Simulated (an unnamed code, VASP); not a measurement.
# Si4SnGe59 (Si0.068Ge0.916Sn0.016, diamond-type random alloy) in two plane-wave programs

Wanted: the spread between two codes on one cell, functional and k mesh. The cell is invented: As first built, before any earlier steps moved the atoms or strained the cell (in the runner's words): 2x2x2 conventional cells of the Ge type (64 atoms: 4 Si, 59 Ge, 1 Sn); Ge/Si/Sn share their sites, the best of 600 random draws by like-pair counts in two shells; start lattice by linear mixing of the end members' cells; atoms moved at random by 0.02 A. It may not be a known or stable phase. The structure shown is the end of the unnamed-code relaxation below.

Method: plane waves, with VASP 6.6.1 beside it; PBEsol, in the unnamed code.

## Step 1: Set-up

The cell holds 64 atoms: 4 Si, 59 Ge and 1 Sn. Its edges and angles: a = 11.340 Å, b = 11.339 Å, c = 11.339 Å, α = 90.0°, β = 90.0°, γ = 90.0°. It derives from Ge (Ge type, space group 227), repeated 2×2×2. As first built, before any earlier steps moved the atoms or strained the cell (in the runner's words): 2x2x2 conventional cells of the Ge type (64 atoms: 4 Si, 59 Ge, 1 Sn); Ge/Si/Sn share their sites, the best of 600 random draws by like-pair counts in two shells; start lattice by linear mixing of the end members' cells; atoms moved at random by 0.02 A.

## Step 2: unnamed code: relaxation, PBEsol

The unnamed code runs on its default PAW (the set named soft_2) files.

This run makes the geometry at which the two programs are then compared.

input.yaml reads:

```yaml
crystal:
  lattice:
    - [11.31015, 0.0, 0.0]
    - [0.0, 11.31015, 0.0]
    - [0.0, 0.0, 11.31015]
  atoms:
    - { symbol: Si, position: [0.37499, 0.12437, 0.62508] }
    - { symbol: Si, position: [0.24834, 0.74745, 0.24893] }
    - { symbol: Si, position: [0.12219, 0.87671, 0.6227] }
    - { symbol: Si, position: [0.62296, 0.37882, 0.6236] }
    - { symbol: Ge, position: [0.99632, 0.99776, 0.24544] }
    - { symbol: Ge, position: [0.124, 0.37625, 0.12321] }
    - { symbol: Ge, position: [0.00027, 0.25066, 0.00127] }
    - { symbol: Ge, position: [0.12532, 0.12692, 0.37224] }
    - { symbol: Ge, position: [0.24992, 0.00065, 0.99582] }
    - { symbol: Ge, position: [0.37654, 0.37657, 0.37453] }
    - { symbol: Ge, position: [0.25173, 0.25377, 0.25255] }
    - { symbol: Ge, position: [0.37507, 0.12465, 0.1255] }
    - { symbol: Ge, position: [0.99721, 0.99907, 0.74961] }
    - { symbol: Ge, position: [0.12356, 0.37583, 0.62246] }
    - { symbol: Ge, position: [0.0007, 0.24766, 0.50175] }
    - { symbol: Ge, position: [0.12426, 0.12373, 0.87487] }
    - { symbol: Ge, position: [0.25179, 0.99896, 0.50094] }
    - { symbol: Ge, position: [0.37525, 0.37233, 0.87545] }
    - { symbol: Ge, position: [0.2492, 0.25075, 0.75176] }
    - { symbol: Ge, position: [0.99842, 0.49957, 0.24985] }
    - { symbol: Ge, position: [0.12407, 0.87607, 0.12252] }
    - { symbol: Ge, position: [0.00056, 0.74895, 5.0e-05] }
    - { symbol: Ge, position: [0.12381, 0.62277, 0.37468] }
    - { symbol: Ge, position: [0.2503, 0.50133, 0.00144] }
    - { symbol: Ge, position: [0.37413, 0.87572, 0.37903] }
    - { symbol: Ge, position: [0.37417, 0.62807, 0.12121] }
    - { symbol: Ge, position: [0.00176, 0.49972, 0.75056] }
    - { symbol: Ge, position: [0.99707, 0.75091, 0.49954] }
    - { symbol: Ge, position: [0.12487, 0.62371, 0.87182] }
    - { symbol: Ge, position: [0.24757, 0.49977, 0.49965] }
    - { symbol: Ge, position: [0.37568, 0.87358, 0.87354] }
    - { symbol: Ge, position: [0.25238, 0.75145, 0.75204] }
    - { symbol: Ge, position: [0.3764, 0.6245, 0.62627] }
    - { symbol: Ge, position: [0.49767, 0.00206, 0.25164] }
    - { symbol: Ge, position: [0.624, 0.37814, 0.1277] }
    - { symbol: Ge, position: [0.50041, 0.25024, 0.00214] }
    - { symbol: Ge, position: [0.62268, 0.12605, 0.37548] }
    - { symbol: Ge, position: [0.74768, 0.99716, 0.99955] }
    - { symbol: Ge, position: [0.8765, 0.37674, 0.37679] }
    - { symbol: Ge, position: [0.74922, 0.2511, 0.24864] }
    - { symbol: Ge, position: [0.8718, 0.125, 0.12904] }
    - { symbol: Ge, position: [0.50673, 0.99928, 0.74876] }
    - { symbol: Ge, position: [0.49962, 0.24972, 0.4983] }
    - { symbol: Ge, position: [0.62662, 0.12338, 0.87537] }
    - { symbol: Ge, position: [0.7488, 0.99925, 0.50121] }
    - { symbol: Ge, position: [0.87642, 0.37444, 0.8717] }
    - { symbol: Ge, position: [0.74899, 0.24957, 0.75066] }
    - { symbol: Ge, position: [0.87572, 0.12628, 0.62495] }
    - { symbol: Ge, position: [0.49946, 0.50044, 0.24788] }
    - { symbol: Ge, position: [0.62556, 0.87441, 0.12664] }
    - { symbol: Ge, position: [0.50341, 0.74948, 0.00266] }
    - { symbol: Ge, position: [0.62405, 0.6261, 0.3733] }
    - { symbol: Ge, position: [0.74972, 0.50102, 0.00372] }
    - { symbol: Ge, position: [0.87634, 0.8738, 0.37712] }
    - { symbol: Ge, position: [0.75059, 0.75077, 0.24949] }
    - { symbol: Ge, position: [0.88001, 0.62729, 0.124] }
    - { symbol: Ge, position: [0.50012, 0.50098, 0.75173] }
    - { symbol: Ge, position: [0.62418, 0.87403, 0.62425] }
    - { symbol: Ge, position: [0.4993, 0.74828, 0.49985] }
    - { symbol: Ge, position: [0.62541, 0.62507, 0.87358] }
    - { symbol: Ge, position: [0.87535, 0.8777, 0.87315] }
    - { symbol: Ge, position: [0.74733, 0.74683, 0.74841] }
    - { symbol: Ge, position: [0.875, 0.62486, 0.62602] }
    - { symbol: Sn, position: [0.75321, 0.5014, 0.49977] }
kpoints:
  mp_grid: { grid: [2, 2, 2], shift: [0.5, 0.5, 0.5] }
hamiltonian:
  xc: pbesol
scf:
  occupations: { method: fermi_dirac, width: 0.01 }
output:
  forces: true
  stress: true
relax:
  f_tol: 0.02
  max_steps: 45
  cell: { stress_tol: 0.1 }
```

Launch:

```bash
$ dft run input.yaml --threads 32 --pin off --max-ram 143360MiB --backend cuda --events-out ev --progress --plain --runs-dir out
```

Numbers of over 12 decimals in the logs are rounded to 6 here.

The program printed:

```text
Engine: dft, aarch64-unknown-linux-gnu
Pseudopotentials: kind: paw
Pseudopotential: Si, paw, valence charge 4, recommended cutoff 420 eV (normal), Si.paw
Pseudopotential: Ge, paw, valence charge 14, recommended cutoff 420 eV (normal), Ge.paw
Pseudopotential: Sn, paw, valence charge 14, recommended cutoff 420 eV (normal), Sn.paw
device memory: the entry about to start is reckoned to put 20.0 GiB on a device that reports 182.5 GiB free
GPU FFT provider: cuFFT
GPU libraries: cuBLAS 13.8.1, cuFFT 12.4.0, cuSOLVER 12.3.2
GPU matrix products: emulated (plane waves: as basis.precision tells), large ones in fixed point in workspaces of 1.00 GiB
Crystal: 64 atoms, lattice volume = 1446.789 Å³
Basis set: ecut = 420 eV, 28353 PW (Γ), exchange–correlation on 160×160×160 points (8 copies of the dense FFT grid, shifted against one another)
Bands: 514, of which v1, the nominal top of the filled ones, is band 428 counted from 1 (427 counted from 0)
k-points: 4 of 8 (time reversal used)
PAW frozen core: Si, regenerated for the run's functional, and the local potential with it (the file was generated under x = pbe(κ = 0.804, μ = 0.219515), c = pbe(β = 0.066725))
PAW frozen core: Ge, regenerated for the run's functional, and the local potential with it (the file was generated under x = pbe(κ = 0.804, μ = 0.219515), c = pbe(β = 0.066725))
PAW frozen core: Sn, regenerated for the run's functional, and the local potential with it (the file was generated under x = pbe(κ = 0.804, μ = 0.219515), c = pbe(β = 0.066725))
GPU buffer pool allocated for 512000 grid points (all kernels)
GPU transforms: local potential and band sums: pruned to the plane-wave sphere, on 75×75×75
relax step   1: F+E_penalty+E_count = -259390.24209961 eV  Δ(F+E_penalty+E_count) = +0.000e0 eV  max|allowed force component| = 1.473e0 eV/Å  Δτ_max = 0.0000 Å  P = +0.781 GPa  Ω = 1446.789 Å³  (9 SCF iters, dr2 threshold 1.00e-7 eV, accepted)
[...]
relax step   2: F+E_penalty+E_count = -259391.26450037 eV  Δ(F+E_penalty+E_count) = -1.022e0 eV  max|allowed force component| = 1.989e-1 eV/Å  Δτ_max = 0.1945 Å  P = +0.036 GPa  Ω = 1457.187 Å³  energy of the carried Pulay correction = -1.527e-3 eV  (7 SCF iters, dr2 threshold 6.40e-6 eV, accepted)
[...]
relax step   3: F+E_penalty+E_count = -259391.30579956 eV  Δ(F+E_penalty+E_count) = -4.130e-2 eV  max|allowed force component| = 8.978e-2 eV/Å  Δτ_max = 0.0480 Å  P = +0.044 GPa  Ω = 1457.320 Å³  energy of the carried Pulay correction = -1.547e-3 eV  (6 SCF iters, dr2 threshold 2.47e-6 eV, accepted)
[...]
relax step   4: F+E_penalty+E_count = -259391.31312615 eV  Δ(F+E_penalty+E_count) = -7.327e-3 eV  max|allowed force component| = 6.225e-3 eV/Å  Δτ_max = 0.0160 Å  P = +0.005 GPa  Ω = 1458.034 Å³  energy of the carried Pulay correction = -1.651e-3 eV  (6 SCF iters, dr2 threshold 5.04e-7 eV, accepted)
[...]
relax step   5: F+E_penalty+E_count = -259391.31437561 eV  Δ(F+E_penalty+E_count) = -1.249e-3 eV  max|allowed force component| = 6.221e-3 eV/Å  Δτ_max = 0.0000 Å  P = +0.005 GPa  Ω = 1458.034 Å³  stress off target by 8.92e-3 GPa  SCF on the basis re-selected at this cell (its energy is not comparable with the rows above)  (5 SCF iters)
basis re-selected at this cell: Δ(F+E_penalty+E_count) = -1.249e-3 eV, ΔP = +0.000 GPa vs the last step (what re-selecting the basis moved, of the pressure what is left beyond the Pulay correction that the steps carried, after the strain that the cell walked since its last selection, with what the two solves' SCF thresholds leave and, on support functions, any second-order correction that the steps lacked; it is no m [...]
SCF converged after 5 iterations
Free energy (F): -259391.314376 eV
Internal energy: -259391.314376 eV  (E = F + TS)
E sigma→0 (E₀):  -259391.314376 eV
Fermi energy:    8.211208 eV
--- Forces (eV/Å), atoms counted from 1 ---
  max |Σ_I F_I| component: 9.37e-7 eV/Å
--- Stress (GPa, compression-positive) ---
        0.003062      -0.003237       0.002447
       -0.003237       0.006702       0.000248
        0.002447       0.000248       0.005098
  P = ⅓ Tr σ = 0.0050 GPa (0.050 kbar)
--- Band table (eV) ---
--- Relaxed structure (4 steps of the walk, 4 accepted, 1 SCFs on fresh bases) ---
  F+E_penalty+E_count = -259391.31437561 eV   max|allowed force component| = 6.221e-3 eV/Å   (the final SCF, on the basis selected at the relaxed cell)
  cell:  # Å, volume = 1458.0342 Å³
    - [11.339852, 0.00139811, -0.00115238]
    - [0.00139811, 11.338928, -0.000815018]
    - [-0.00115238, -0.000815018, 11.339355]
  atoms:
    [... one line an atom ...]
```

Run time: 8.5 s. Hardware: 1 × NVIDIA GB200 with 32 threads of Arm Neoverse V2, shared host; peak memory 1.6 GiB.

## Step 3: VASP: single point, PBEsol

The same cell, functional, mesh and smearing now go to VASP, with its own data sets.

Lines of VASP's logs that name or quote its potential files are left out.

INCAR reads:

```
SYSTEM = Si4SnGe59
PREC = Accurate
ENCUT = 410
EDIFF = 1E-06
NELM = 120
ISMEAR = -1
SIGMA = 0.01
LREAL = Auto
ALGO = Normal
GGA = PS
NBANDS = 496
LORBIT = 11
LWAVE = .FALSE.
LCHARG = .FALSE.
ISIF = 2
ISYM = 0
LASPH = .TRUE.
GGA_COMPAT = .FALSE.
EFERMI = MIDGAP
KPAR = 4
```

POSCAR reads:

```
Si4SnGe59
1.0
   11.3398520000      0.0013980000     -0.0011520000
    0.0013980000     11.3389280000     -0.0008150000
   -0.0011520000     -0.0008150000     11.3393550000
Si Ge Sn
4 59 1
Direct
    0.3737000000      0.1237300000      0.6248200000
    0.2498800000      0.7506000000      0.2502200000
    0.1265100000      0.8767900000      0.6248800000
    0.6174100000      0.3677000000      0.6315100000
    0.0008700000      0.9995900000      0.2501700000
    0.1258900000      0.3751200000      0.1237400000
    0.9998800000      0.2498500000      0.9987600000
    0.1265700000      0.1235400000      0.3761500000
    0.2498500000      0.9995200000      0.0004500000
    0.3754200000      0.3746600000      0.3762300000
    0.2502100000      0.2499000000      0.2505400000
    0.3748600000      0.1251200000      0.1250700000
    0.0016800000      0.9984700000      0.7477200000
    0.1254800000      0.3749900000      0.6244900000
    0.0017900000      0.2482500000      0.4996600000
    0.1254100000      0.1242600000      0.8739100000
    0.2502200000      0.9998200000      0.5036300000
    0.3742700000      0.3747700000      0.8751800000
    0.2517800000      0.2480300000      0.7479200000
    0.0022700000      0.5009400000      0.2484100000
    0.1269600000      0.8730600000      0.1270500000
    0.0005700000      0.7501900000      0.0005100000
    0.1271500000      0.6278100000      0.3734200000
    0.2502100000      0.5007800000      0.9997000000
    0.3712600000      0.8747400000      0.3740800000
    0.3718700000      0.6273300000      0.1260100000
    0.0020500000      0.5001900000      0.7517300000
    0.0047600000      0.7543700000      0.5014300000
    0.1260100000      0.6257500000      0.8752700000
    0.2499100000      0.5007800000      0.4993000000
    0.3743200000      0.8756400000      0.8736900000
    0.2482000000      0.7519600000      0.7477800000
    0.3749200000      0.6250400000      0.6247600000
    0.4990300000      0.9998600000      0.2505300000
    0.6245900000      0.3755500000      0.1249500000
    0.4997600000      0.2500800000      0.0000900000
    0.6240700000      0.1253600000      0.3761700000
    0.7498900000      0.0004100000      0.9990500000
    0.8811900000      0.3693100000      0.3689300000
    0.7497700000      0.2482900000      0.2483600000
    0.8752000000      0.1239400000      0.1238700000
    0.4976600000      0.0020900000      0.7479500000
    0.4972700000      0.2474900000      0.5042800000
    0.6241500000      0.1245900000      0.8748600000
    0.7498600000      0.0000900000      0.4998800000
    0.8741100000      0.3752500000      0.8741000000
    0.7476600000      0.2497700000      0.7498900000
    0.8747000000      0.1252100000      0.6247500000
    0.4973600000      0.5006800000      0.2484400000
    0.6248400000      0.8761800000      0.1238000000
    0.4990200000      0.7501500000      0.9994300000
    0.6188000000      0.6310500000      0.3690600000
    0.7498600000      0.5001600000      0.9999200000
    0.8755400000      0.8752900000      0.3755600000
    0.7501000000      0.7519100000      0.2484800000
    0.8749000000      0.6251200000      0.1248000000
    0.4994900000      0.4979900000      0.7499300000
    0.6240200000      0.8757400000      0.6245400000
    0.4974100000      0.7520000000      0.4990500000
    0.6246900000      0.6244600000      0.8744700000
    0.8758500000      0.8762100000      0.8755500000
    0.7499000000      0.7523300000      0.7517600000
    0.8818700000      0.6318900000      0.6306900000
    0.7480300000      0.4981500000      0.5021000000
```

KPOINTS reads:

```
Points of the shifted mesh
8
Reciprocal
 0.2500000000  0.2500000000  0.2500000000 1
 0.2500000000  0.2500000000  0.7500000000 1
 0.2500000000  0.7500000000  0.2500000000 1
 0.2500000000  0.7500000000  0.7500000000 1
 0.7500000000  0.2500000000  0.2500000000 1
 0.7500000000  0.2500000000  0.7500000000 1
 0.7500000000  0.7500000000  0.2500000000 1
 0.7500000000  0.7500000000  0.7500000000 1
```

Potentials, in the order of the species: Si, Ge_d and Sn_d (PBE family, release 64).

Launch:

```bash
$ mpirun -np 8 vasp_std
```

The program printed:

```text
[banner, memory and clock lines left out]
running    8 mpi-ranks, on    1 nodes
[...]
|                                                                             |
|           W    W    AA    RRRRR   N    N  II  N    N   GGGG   !!!           |
|           W    W   A  A   R    R  NN   N  II  NN   N  G    G  !!!           |
|           W    W  A    A  R    R  N N  N  II  N N  N  G       !!!           |
|           W WW W  AAAAAA  RRRRR   N  N N  II  N  N N  G  GGG   !            |
|           WW  WW  A    A  R   R   N   NN  II  N   NN  G    G                |
|           W    W  A    A  R    R  N    N  II  N    N   GGGG   !!!           |
|                                                                             |
|     For optimal performance we recommend to set                             |
|       NCORE = 2 up to number-of-cores-per-socket                            |
|     NCORE specifies how many cores store one orbital (NPAR=cpu/NCORE).      |
|     This setting can greatly improve the performance of VASP for DFT.       |
[...]
|                                                                             |
|     You enforced a specific xc type in the INCAR file but a different       |
|     [... a line on the potential file left out ...]
|     I HOPE YOU KNOW WHAT YOU ARE DOING!                                     |
|                                                                             |

 LDA part: xc-table for (Slater+PW92), standard interpolation
 POSCAR, INCAR and KPOINTS ok, starting setup
[...]
entering main loop
       N       E                     dE             d eps       ncg     rms          rms(c)
DAV:   1     0.142992219703E+05    0.14299E+05   -0.28581E+05  8208   0.414E+03
DAV:   2     0.303838391739E+04   -0.11261E+05   -0.10954E+05  7936   0.986E+02
DAV:   3     0.194088929842E+03   -0.28443E+04   -0.27110E+04  8040   0.286E+02
DAV:   4    -0.285729461002E+03   -0.47982E+03   -0.45204E+03  8888   0.115E+02
[...]
DAV:  15    -0.317823489587E+03   -0.68826E-05   -0.80470E-05  8856   0.503E-02    0.532E-03
DAV:  16    -0.317823491783E+03   -0.21958E-05   -0.34030E-05  7344   0.699E-02    0.341E-03
DAV:  17    -0.317823492119E+03   -0.33568E-06   -0.68676E-06  6912   0.209E-02
   1 F= -.31782349E+03 E0= -.31782349E+03  d E =-.932349E-13
```

OUTCAR, selected parts (step 3):

```text
  Total       -3.8638480     -3.8370017     -3.8469182     -0.0360490      0.0037764      0.0247869
  in kB       -4.2458329     -4.2163325     -4.2272293     -0.0396128      0.0041498      0.0272374
  external PRESSURE =      -4.2297982 kB  Pullay stress =       0.0000000 kB

 POSITION                                       TOTAL-FORCE (eV/Angst)
 -----------------------------------------------------------------------------------
      4.23716      1.40298      7.08452         0.000268      0.000122     -0.000137
      2.83436      8.51114      2.83643         0.001995     -0.001211     -0.000496
      1.43511      9.94153      7.08488         0.001380     -0.000131      0.000715
      7.00112      4.16967      7.15991         0.004429      0.002713     -0.003091
      0.01097     11.33408      2.83595         0.000185      0.001600      0.000519
      1.42796      4.25353      1.40268         0.002205      0.000658      0.000087
     11.33769      2.83362     11.32394        -0.001202     -0.001091      0.000269
      1.43502      1.40068      4.26505        -0.000179     -0.001088      0.002065
      2.83466     11.33383      0.00400         0.000577     -0.000236      0.001196
      4.25730      4.24846      4.26547         0.001365     -0.000620      0.002216
      2.83741      2.83374      2.84047        -0.002784      0.000203      0.001852
      4.25089      1.41915      1.41768         0.002642     -0.000992     -0.001896
      0.01959     11.32097      8.47785        -0.001841     -0.000488      0.003246
      1.42273      4.25165      7.08086         0.000554      0.000526      0.001488
[...]
-----------------------------------------------------------------------------------
    total drift:                                0.003903      0.000409     -0.009650

  FREE ENERGIE OF THE ION-ELECTRON SYSTEM (eV)
  ---------------------------------------------------
  free  energy   TOTEN  =      -317.8234921189 eV

  energy  without entropy=     -317.8234921189  energy(sigma->0) =     -317.82349212

[... 2 further parts left out ...]
```

The run ends at a pressure of -0.42 GPa, with forces up to 0.011 eV/Å.

## Step 4: Comparison

Known differences besides the potentials themselves: the cutoff is 420 eV in the unnamed code and 410 eV in VASP (PREC = Accurate, projectors in real space); the unnamed code makes its cores anew for this functional, VASP keeps those of its PBE data sets. Total energies have different zeros and are not compared.

The two programs side by side:

| quantity | unnamed code | VASP | difference |
| --- | --- | --- | --- |
| gap on the k mesh (eV) | 0.599 | 0.606 | -0.006 |

A gap on the mesh is an upper bound, since the band edges may lie between its points.

## Step 5: Outcome

| Property | Result |
| --- | --- |
| difference in gap on the k mesh (single point, PBEsol) | -0.0062 eV |

In words: The difference in gap on the k mesh is -0.0062 eV (single point, PBEsol), within the 0.08 eV picked in this series as the mark of a large difference. Such differences can come from data sets, numerical settings and the points named under the comparisons, not from the functional's error against experiment.

[Lines on the potential files, build, host, timing and source positions are cut from VASP's logs without a mark.]

[Logs are printed without paths, hosts, clocks, repeated set-up lines and the standing remarks that a program may print on its own settings, such as how far it seeks lower states.]

[Hosts, paths, dates, database ids (printed as entryN), source tags and the programs' standing remarks are cut or masked in the printed files.]

[VASP runs that did not converge can be left out without a line of their own.]
